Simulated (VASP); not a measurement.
# MgPd (Pm-3m) in VASP: a series of runs

MgPd is run at these levels: r2SCAN; tasks: relaxation of the atoms.

Everything below comes from runs of VASP 6.6.1. Logs are shortened: lines on timing, memory, paths and dates and some standing lists are left out, and cuts for length are marked.

### 1 The cell of the first run

It takes space group Pm-3m (No. 221, cubic). Conventional cell: a = 3.199 Å, b = 3.199 Å, c = 3.199 Å, α = 90.00°, β = 90.00°, γ = 90.00°. Mg (site symmetry m-3m) has 8 Pd at 2.77 Å and 6 Mg at 3.20 Å within 3.7 Å. Pd (site symmetry m-3m) has 8 Mg at 2.77 Å and 6 Pd at 3.20 Å within 3.7 Å.

### 2 Relaxation of the atoms, r2SCAN

POSCAR reads:

```
MgPd
1.0
    3.1991888600      0.0000000000      0.0000000000
    0.0000000000      3.1991888600      0.0000000000
    0.0000000000      0.0000000000      3.1991888600
Mg Pd
1 1
Direct
    0.0000000000      0.0000000000      0.0000000000
    0.5000000000      0.5000000000      0.5000000000
```

INCAR.step1 reads:

```
ALGO = Normal
EDIFF = 1E-4
ENCUT = 520
GGA = PE
ISMEAR = -1
LASPH = T
LCHARG = F
LREAL = F
LWAVE = T
NELM = 60
PREC = Accurate
SIGMA = 0.1
```

INCAR.step2 reads:

```
ALGO = Normal
EDIFF = 1E-6
EDIFFG = -0.01
ENCUT = 520
IBRION = 2
ISIF = 2
ISMEAR = -1
ISTART = 1
LASPH = T
LCHARG = F
LMIXTAU = T
LREAL = F
LWAVE = F
METAGGA = R2SCAN
NELM = 60
NSW = 50
PREC = Accurate
SIGMA = 0.1
```

KPOINTS reads:

```
k-points
0
Gamma
  11 11 11
```

Potentials or basis: VASP PAW PBE potentials, release 64 (Mg, Pd).

The run is started by

```sh
$ cat potpaw_PBE.64/Mg/POTCAR potpaw_PBE.64/Pd/POTCAR > POTCAR
$ cp INCAR.step1 INCAR
$ mpirun -np 1 vasp_std > vasp.out
$ cp INCAR.step2 INCAR
$ mpirun -np 1 vasp_std > vasp.out
```

OUTCAR:

```text
EDIFF = 1E-6
   EDIFFG = -0.01
   ENCUT = 520
   IBRION = 2
   ISIF = 2
   ISMEAR = -1
   ISTART = 1
   LASPH = T
   LREAL = F
   METAGGA = R2SCAN
   NELM = 60
   NSW = 50
   PREC = Accurate

 ion  position               nearest neighbor table
   1  0.000  0.000  0.000-   2 2.77   2 2.77   2 2.77   2 2.77   2 2.77   2 2.77   2 2.77   2 2.77

   2  0.500  0.500  0.500-   1 2.77   1 2.77   1 2.77   1 2.77   1 2.77   1 2.77   1 2.77   1 2.77

  LATTYP: Found a simple cubic cell.
 ALAT       =     3.1991888600

  Lattice vectors:

 A1 = (   3.1991888600,   0.0000000000,   0.0000000000)
 A2 = (   0.0000000000,   3.1991888600,   0.0000000000)
 A3 = (   0.0000000000,   0.0000000000,   3.1991888600)

Analysis of symmetry for initial positions (statically):
=====================================================================
 Subroutine PRICEL returns:
 Original cell was already a primitive cell.

 Routine SETGRP: Setting up the symmetry group for a
 simple cubic supercell.

 Subroutine GETGRP returns: Found 48 space group operations
 (whereof 48 operations were pure point group operations)
 out of a pool of 48 trial point group operations.

The static configuration has the point symmetry O_h .

Analysis of symmetry for dynamics (positions and initial velocities):
=====================================================================
 Subroutine PRICEL returns:
 Original cell was already a primitive cell.

 Routine SETGRP: Setting up the symmetry group for a
 simple cubic supercell.

 Subroutine GETGRP returns: Found 48 space group operations
 (whereof 48 operations were pure point group operations)
 out of a pool of 48 trial point group operations.

The dynamic configuration has the point symmetry O_h .

 Subroutine INISYM returns: Found 48 space group operations
 (whereof 48 operations are pure point group operations),
 and found     1 'primitive' translations

----------------------------------------------------------------------------------------

                                     Primitive cell

  volume of cell :      32.7431

  direct lattice vectors                    reciprocal lattice vectors
     3.199188860  0.000000000  0.000000000     0.312579233  0.000000000  0.000000000
     0.000000000  3.199188860  0.000000000     0.000000000  0.312579233  0.000000000
     0.000000000  0.000000000  3.199188860     0.000000000  0.000000000  0.312579233

  length of vectors
     3.199188860  3.199188860  3.199188860     0.312579233  0.312579233  0.312579233

  position of ions in fractional coordinates (direct lattice)
     0.000000000  0.000000000  0.000000000
     0.500000000  0.500000000  0.500000000

  ion indices of the primitive-cell ions
   primitive index   ion index
                 1           1
                 2           2

----------------------------------------------------------------------------------------

 KPOINTS: k-points

Automatic generation of k-mesh.
 Grid dimensions read from file:
 generate k-points for:   11   11   11

 Generating k-lattice:

  Cartesian coordinates                     Fractional coordinates (reciprocal lattice)
     0.028416294  0.000000000  0.000000000     0.090909091  0.000000000  0.000000000
     0.000000000  0.028416294  0.000000000     0.000000000  0.090909091  0.000000000
     0.000000000  0.000000000  0.028416294     0.000000000  0.000000000  0.090909091

  Length of vectors
     0.028416294  0.028416294  0.028416294

  Shift w.r.t. Gamma in fractional coordinates (k-lattice)
     0.000000000  0.000000000  0.000000000

 Subroutine IBZKPT returns following result:
 ===========================================

 Found     56 irreducible k-points:

 Following reciprocal coordinates:
            Coordinates               Weight
  0.000000  0.000000  0.000000      1.000000
  0.090909  0.000000  0.000000      6.000000
  0.181818  0.000000  0.000000      6.000000
  0.272727  0.000000  0.000000      6.000000
  0.363636  0.000000  0.000000      6.000000
  0.454545  0.000000  0.000000      6.000000
[... 16 lines left out ...]
  0.181818  0.090909  0.090909     24.000000
  0.272727  0.090909  0.090909     24.000000
 [... further k-points ...]
   k-points           NKPTS =     56   k-points in BZ     NKDIM =     56   number of bands    NBANDS=     10
   number of dos      NEDOS =    301   number of ions     NIONS =      2
   total plane-waves  NPLWV =  13824
   dimension x,y,z NGX =    24 NGY =   24 NGZ =   24
   dimension x,y,z NGXF=    48 NGYF=   48 NGZF=   48
   ions per type =               1   1
   NGX,Y,Z   is equivalent  to a cutoff of  12.47, 12.47, 12.47 a.u.
   NGXF,Y,Z  is equivalent  to a cutoff of  24.94, 24.94, 24.94 a.u.
 SYSTEM =  unknown system
   PREC   = accura    normal or accurate (medium, high low for compatibility)
   ISTART =      1    job   : 0-new  1-cont  2-samecut
   ICHARG =      0    charge: 1-file 2-atom 10-const
   ISPIN  =      1    spin polarized calculation?
   LNONCOLLINEAR =      F non collinear calculations
   LSORBIT =      F    spin-orbit coupling
   LASPH  =      T    aspherical Exc in radial PAW
   ENCUT  =  520.0 eV  38.22 Ry    6.18 a.u.   5.95  5.95  5.95*2*pi/ulx,y,z
   NELM   =     60;   NELMIN=  2; NELMDL=  0     # of ELM steps
   EDIFF  = 0.1E-05   stopping-criterion for ELM
   LREAL  =      F    real-space projection
   EDIFFG = -.1E-01   stopping-criterion for IOM
   NSW    =     50    number of steps for IOM
   IBRION =      2    ionic relax: 0-MD 1-quasi-New 2-CG
   NFREE  =      1    steps in history (QN), initial steepest desc. (CG)
   ISIF   =      2    stress and relaxation
   ISYM   =      2    0-nonsym 1-usesym 2-fastsym
   POTIM  = 0.5000    time-step for ionic-motion
   TEBEG  =    0.0;   TEEND  =   0.0 temperature during run
   PSTRESS=    0.0 pullay stress
   NELECT =      12.0000    total number of electrons
   NUPDOWN=      -1.0000    fix difference up-down
   EMIN   =  10.00;   EMAX   =-10.00  energy-range for DOS
   EFERMI =   0.00;   METHOD = LEGACY
   ISMEAR =    -1;   SIGMA  =   0.10  broadening in eV -4-tet -1-fermi 0-gaus
   EFERMI_NEDOS =   21; number of points for ismear=-14 and -15
   IALGO  =     38    algorithm
   IMIX   =      4    mixing-type and parameters
     AMIX     =   0.40;   BMIX     =  1.00
     AMIX_MAG =   1.60;   BMIX_MAG =  1.00
  volume/ion in A,a.u.               =      16.37       110.48
  Fermi-wavevector in a.u.,A,eV,Ry     =   1.171553  2.213915 18.674500  1.372537
  Thomas-Fermi vector in A             =   2.307995
   LORBIT       =      0    0 simple, 1 ext, 2 COOP (PROOUT), +10 PAW based schemes
   METAGGA = R2SCAN    functional components
   LHFCALC =     F    Hartree Fock is set to
   AEXX    =    0.0000 exact exchange contribution
   IVDW    =     0    specifies the selected vdW correction
   LEPSILON=     F    determine dielectric tensor
   LRPA    =     F    only Hartree local field effects (RPA)
 conjugate gradient relaxation of ions
 non-spin polarized calculation
  energy-cutoff  :      520.00
  volume of cell :       32.74
 maximum number of plane-waves:       903
 NGX is ok and might be reduce to    24
   NGX = 11   NGY = 11   NGZ = 11

 number of electron      11.9999991 magnetization

 Free energy of the ion-electron system (eV)
  ---------------------------------------------------
  ext. energy  EPLUGINS =         0.00000000
  ---------------------------------------------------
  free energy    TOTEN  =       -28.55110443 eV

  energy without entropy =      -28.52128628  energy(sigma->0) =      -28.53619535

 E-fermi :   6.3586     XC(G=0): -11.8635

 val. band max:        6.3169168347   @ k =   0.4545   0.4545   0.0000
 cond. band min:       6.3670917468   @ k =   0.4545   0.2727   0.0000
 fundamental gap:      0.0501749121
 Fermi energy:         6.3585839851

 k-point     1 :       0.0000    0.0000    0.0000
  band No.  band energies     occupation
      1      -1.4658      2.00000
      2       2.2722      2.00000
      3       2.2722      2.00000
      4       4.1994      2.00000
      5       4.1994      2.00000
      6       4.1994      2.00000
      7      13.6759      0.00000
      8      13.6759      0.00000
      9      13.6759      0.00000
     10      16.3583      0.00000

 k-point     2 :       0.0909    0.0000    0.0000
  band No.  band energies     occupation
      1      -1.3258      2.00000
      2       2.3000      2.00000
      3       2.3280      2.00000
      4       4.1318      2.00000
      5       4.1318      2.00000
      6       4.2068      2.00000
      7      12.4780      0.00000
      8      13.8669      0.00000
      9      13.8669      0.00000
     10      16.2707      0.00000

 k-point     3 :       0.1818    0.0000    0.0000
  band No.  band energies     occupation
      1      -0.9171      2.00000
      2       2.3760      2.00000
      3       2.4789      2.00000
      4       3.9583      2.00000
      5       3.9583      2.00000
      6       4.2267      2.00000
      7      10.5501      0.00000
      8      14.4058      0.00000
      9      14.4058      0.00000
     10      16.0298      0.00000

 k-point     4 :       0.2727    0.0000    0.0000
  band No.  band energies     occupation
      1      -0.2793      2.00000
      2       2.4786      2.00000
      3       2.6754      2.00000
      4       3.7458      2.00000
      5       3.7458      2.00000
      6       4.2531      2.00000
      7       8.6887      0.00000
      8      15.2069      0.00000
      9      15.2069      0.00000
     10      15.7032      0.00000
[... 222 lines left out ...]
 k-point    22 :       0.0909    0.0909    0.0909
  band No.  band energies     occupation
      1      -1.0485      2.00000
      2       2.3994      2.00000
      3       2.3994      2.00000
      4       4.0568      2.00000
      5       4.0749      2.00000
      6       4.0749      2.00000
      7      12.6066      0.00000
      8      12.6066      0.00000
      9      13.2600      0.00000
     10      17.7889      0.00000

 k-point    23 :       0.1818    0.0909    0.0909
  band No.  band energies     occupation
      1      -0.6462      2.00000
      2       2.4735      2.00000
      3       2.5565      2.00000
      4       3.8886      2.00000
      5       3.8920      2.00000
      6       4.0913      2.00000
      7      10.8083      0.00000
      8      13.0449      0.00000
      9      13.6053      0.00000
     10      17.5659      0.00000

 k-point    24 :       0.2727    0.0909    0.0909
  band No.  band energies     occupation
      1      -0.0212      2.00000
      2       2.5760      2.00000
      3       2.7323      2.00000
      4       3.6586      2.00000
      5       3.7311      2.00000
      6       4.1191      2.00000
      7       8.9444      0.00000
      8      13.6570      0.00000
      9      14.3140      0.00000
     10      17.2078      0.00000

 [... further k-points ...]

------------------------ aborting loop because EDIFF is reached ----------------------------------------

  FORCE on cell =-STRESS in cart. coord.  units (eV):
  Direction    XX          YY          ZZ          XY          YZ          ZX
  --------------------------------------------------------------------------------------
  -------------------------------------------------------------------------------------
  Total       -0.8308489     -0.8308489     -0.8308489      0.0000000      0.0000000      0.0000000
  in kB      -40.6549104    -40.6549104    -40.6549104      0.0000000      0.0000000      0.0000000
  external PRESSURE =     -40.6549104 kB  Pullay stress =       0.0000000 kB

 VOLUME and BASIS-vectors are now :
 -----------------------------------------------------------------------------
  energy-cutoff  :      520.00
  volume of cell :       32.74
      direct lattice vectors                 reciprocal lattice vectors
     3.199188860  0.000000000  0.000000000     0.312579233  0.000000000  0.000000000
     0.000000000  3.199188860  0.000000000     0.000000000  0.312579233  0.000000000
     0.000000000  0.000000000  3.199188860     0.000000000  0.000000000  0.312579233

 POSITION                                       TOTAL-FORCE (eV/Angst)
 -----------------------------------------------------------------------------------
      0.00000      0.00000      0.00000         0.000000      0.000000      0.000000
      1.59959      1.59959      1.59959         0.000000      0.000000      0.000000
 -----------------------------------------------------------------------------------
    total drift:                                0.000000     -0.000000     -0.000000

  FREE ENERGIE OF THE ION-ELECTRON SYSTEM (eV)
  ---------------------------------------------------
  free  energy   TOTEN  =       -28.5511044318 eV

  energy  without entropy=      -28.5212862761  energy(sigma->0) =      -28.53619535

 reached required accuracy - stopping structural energy minimisation
```

Run time: 21 s. Hardware: 1 thread of Intel Xeon 6975P-C (Granite Rapids), shared host; peak memory 0.15 GiB.

Results:

- Free energy: -28.5511 eV
- Pressure after relaxing: -4.1 GPa
- Band gap on the k mesh: zero (bands 6 and 7 overlap by 2.93 eV)

Final structure:
```
Mg Pd
1.0
     3.19919    0.00000    0.00000
     0.00000    3.19919    0.00000
     0.00000    0.00000    3.19919
Mg Pd
1 1
Direct
  0.00000 0.00000 0.00000
  0.50000 0.50000 0.50000
```

Caveat: the relaxation stopped at its first step, so nothing moved; the PAW data sets were made with another functional, which shifts forces and pressure a little.

### 3 Relaxation of the atoms, r2SCAN

This run uses another cell than the first one, of 16.69 Å³/atom.

POSCAR reads:

```
MgPd
1.0
    3.2195664000      0.0000000000      0.0000000000
    0.0000000000      3.2195664000      0.0000000000
    0.0000000000      0.0000000000      3.2195664000
Mg Pd
1 1
Direct
    0.0000000000      0.0000000000      0.0000000000
    0.5000000000      0.5000000000      0.5000000000
```

INCAR.step1 reads:

```
PREC = Accurate ; ENCUT = 520
ISMEAR = -1 ; SIGMA = 0.1
LREAL = F ; LASPH = T
NELM = 80 ; GGA = PE
ALGO = Normal ; EDIFF = 1E-4
LWAVE = T ; LCHARG = F
```

INCAR.step2 reads:

```
PREC = Accurate ; ENCUT = 520
EDIFF = 1E-7 ; ISMEAR = -1
SIGMA = 0.1 ; LREAL = F
LASPH = T ; NELM = 80
ALGO = Normal ; ISIF = 2
LWAVE = F ; LCHARG = F
METAGGA = R2SCAN ; LMIXTAU = T
IBRION = 2 ; NSW = 50
EDIFFG = -0.01 ; ISTART = 1
```

KPOINTS reads:

```
Automatic mesh
0
Gamma
  11 11 11
```

Potentials or basis: VASP PAW PBE potentials, release 64 (Mg, Pd).

The run is started by

```sh
$ cat potpaw_PBE.64/Mg/POTCAR potpaw_PBE.64/Pd/POTCAR > POTCAR
$ cp INCAR.step1 INCAR
$ mpirun -np 1 vasp_std > vasp.out
$ cp INCAR.step2 INCAR
$ mpirun -np 1 vasp_std > vasp.out
```

Wall time 22 s (1 thread of Intel Xeon 6975P-C (Granite Rapids), shared host); peak memory 0.15 GiB.

The run converged. Its results:

- Free energy: -28.5321 eV
- Pressure after relaxing: -5.6 GPa
- Band gap on the k mesh: zero (bands 6 and 7 overlap by 2.94 eV)

Final structure:
```
CELL_PARAMETERS angstrom
3.21957 0.00000 0.00000
0.00000 3.21957 0.00000
0.00000 0.00000 3.21957
ATOMIC_POSITIONS crystal
Mg 0.00000 0.00000 0.00000
Pd 0.50000 0.50000 0.50000
```

Levels at points of the mesh, in eV from the Fermi level:
```
           k point  band 3  band 4  band 5  band 6  band 7  band 8  band 9  band 10
(0.00, 0.00, 0.00)   -3.98   -2.11   -2.11   -2.11    7.24    7.24    7.24     9.91
```

Caveat: the relaxation stopped at its first step, so nothing moved; the PAW data sets were made with another functional, which shifts forces and pressure a little.

The gap in the log of VASP goes by the Fermi energy; the results here count the filled bands.